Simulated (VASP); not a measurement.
Here is the system:

```yaml
crystal:
  lattice:
    - [0.00000, 2.97876, 2.97876]
    - [2.97876, 0.00000, 2.97876]
    - [2.97876, 2.97876, 0.00000]
  atoms:
    - { symbol: Hg, position: [0.00000, 0.00000, 0.00000] }
    - { symbol: S, position: [0.25000, 0.25000, 0.25000] }
```

Method: rev-vdW-DF2, VASP's PBE PAW potentials (set 64) (plane waves; VASP). Settings: 520 eV cut-off, 11×11×11 Γ-centred mesh, first-order Methfessel-Paxton smearing of 0.10 eV, potentials Hg S.

Task: Give the energy at these volumes per atom, relative to the lowest: 24.82, 25.61, 26.40, 27.19, 27.99 Å³.

Result: 18.9, 4.6, 0.0, 3.5, 13.9 meV/atom. A third-order Birch-Murnaghan fit gives B0 = 54.3 GPa and B0′ = 5.0.

Measured: a 5.841 Å at 295 K (computed value off by +2.0 %), as given by Cardona et al., (2009), arXiv:0908.2634. The calculation is for a static lattice, while the measured a holds thermal and zero-point effects, which are part of the difference.

The compound is HgS in the zinc blende structure, metacinnabar; cinnabar is the stable form. It was relaxed first, which changed the volume by +6 %.
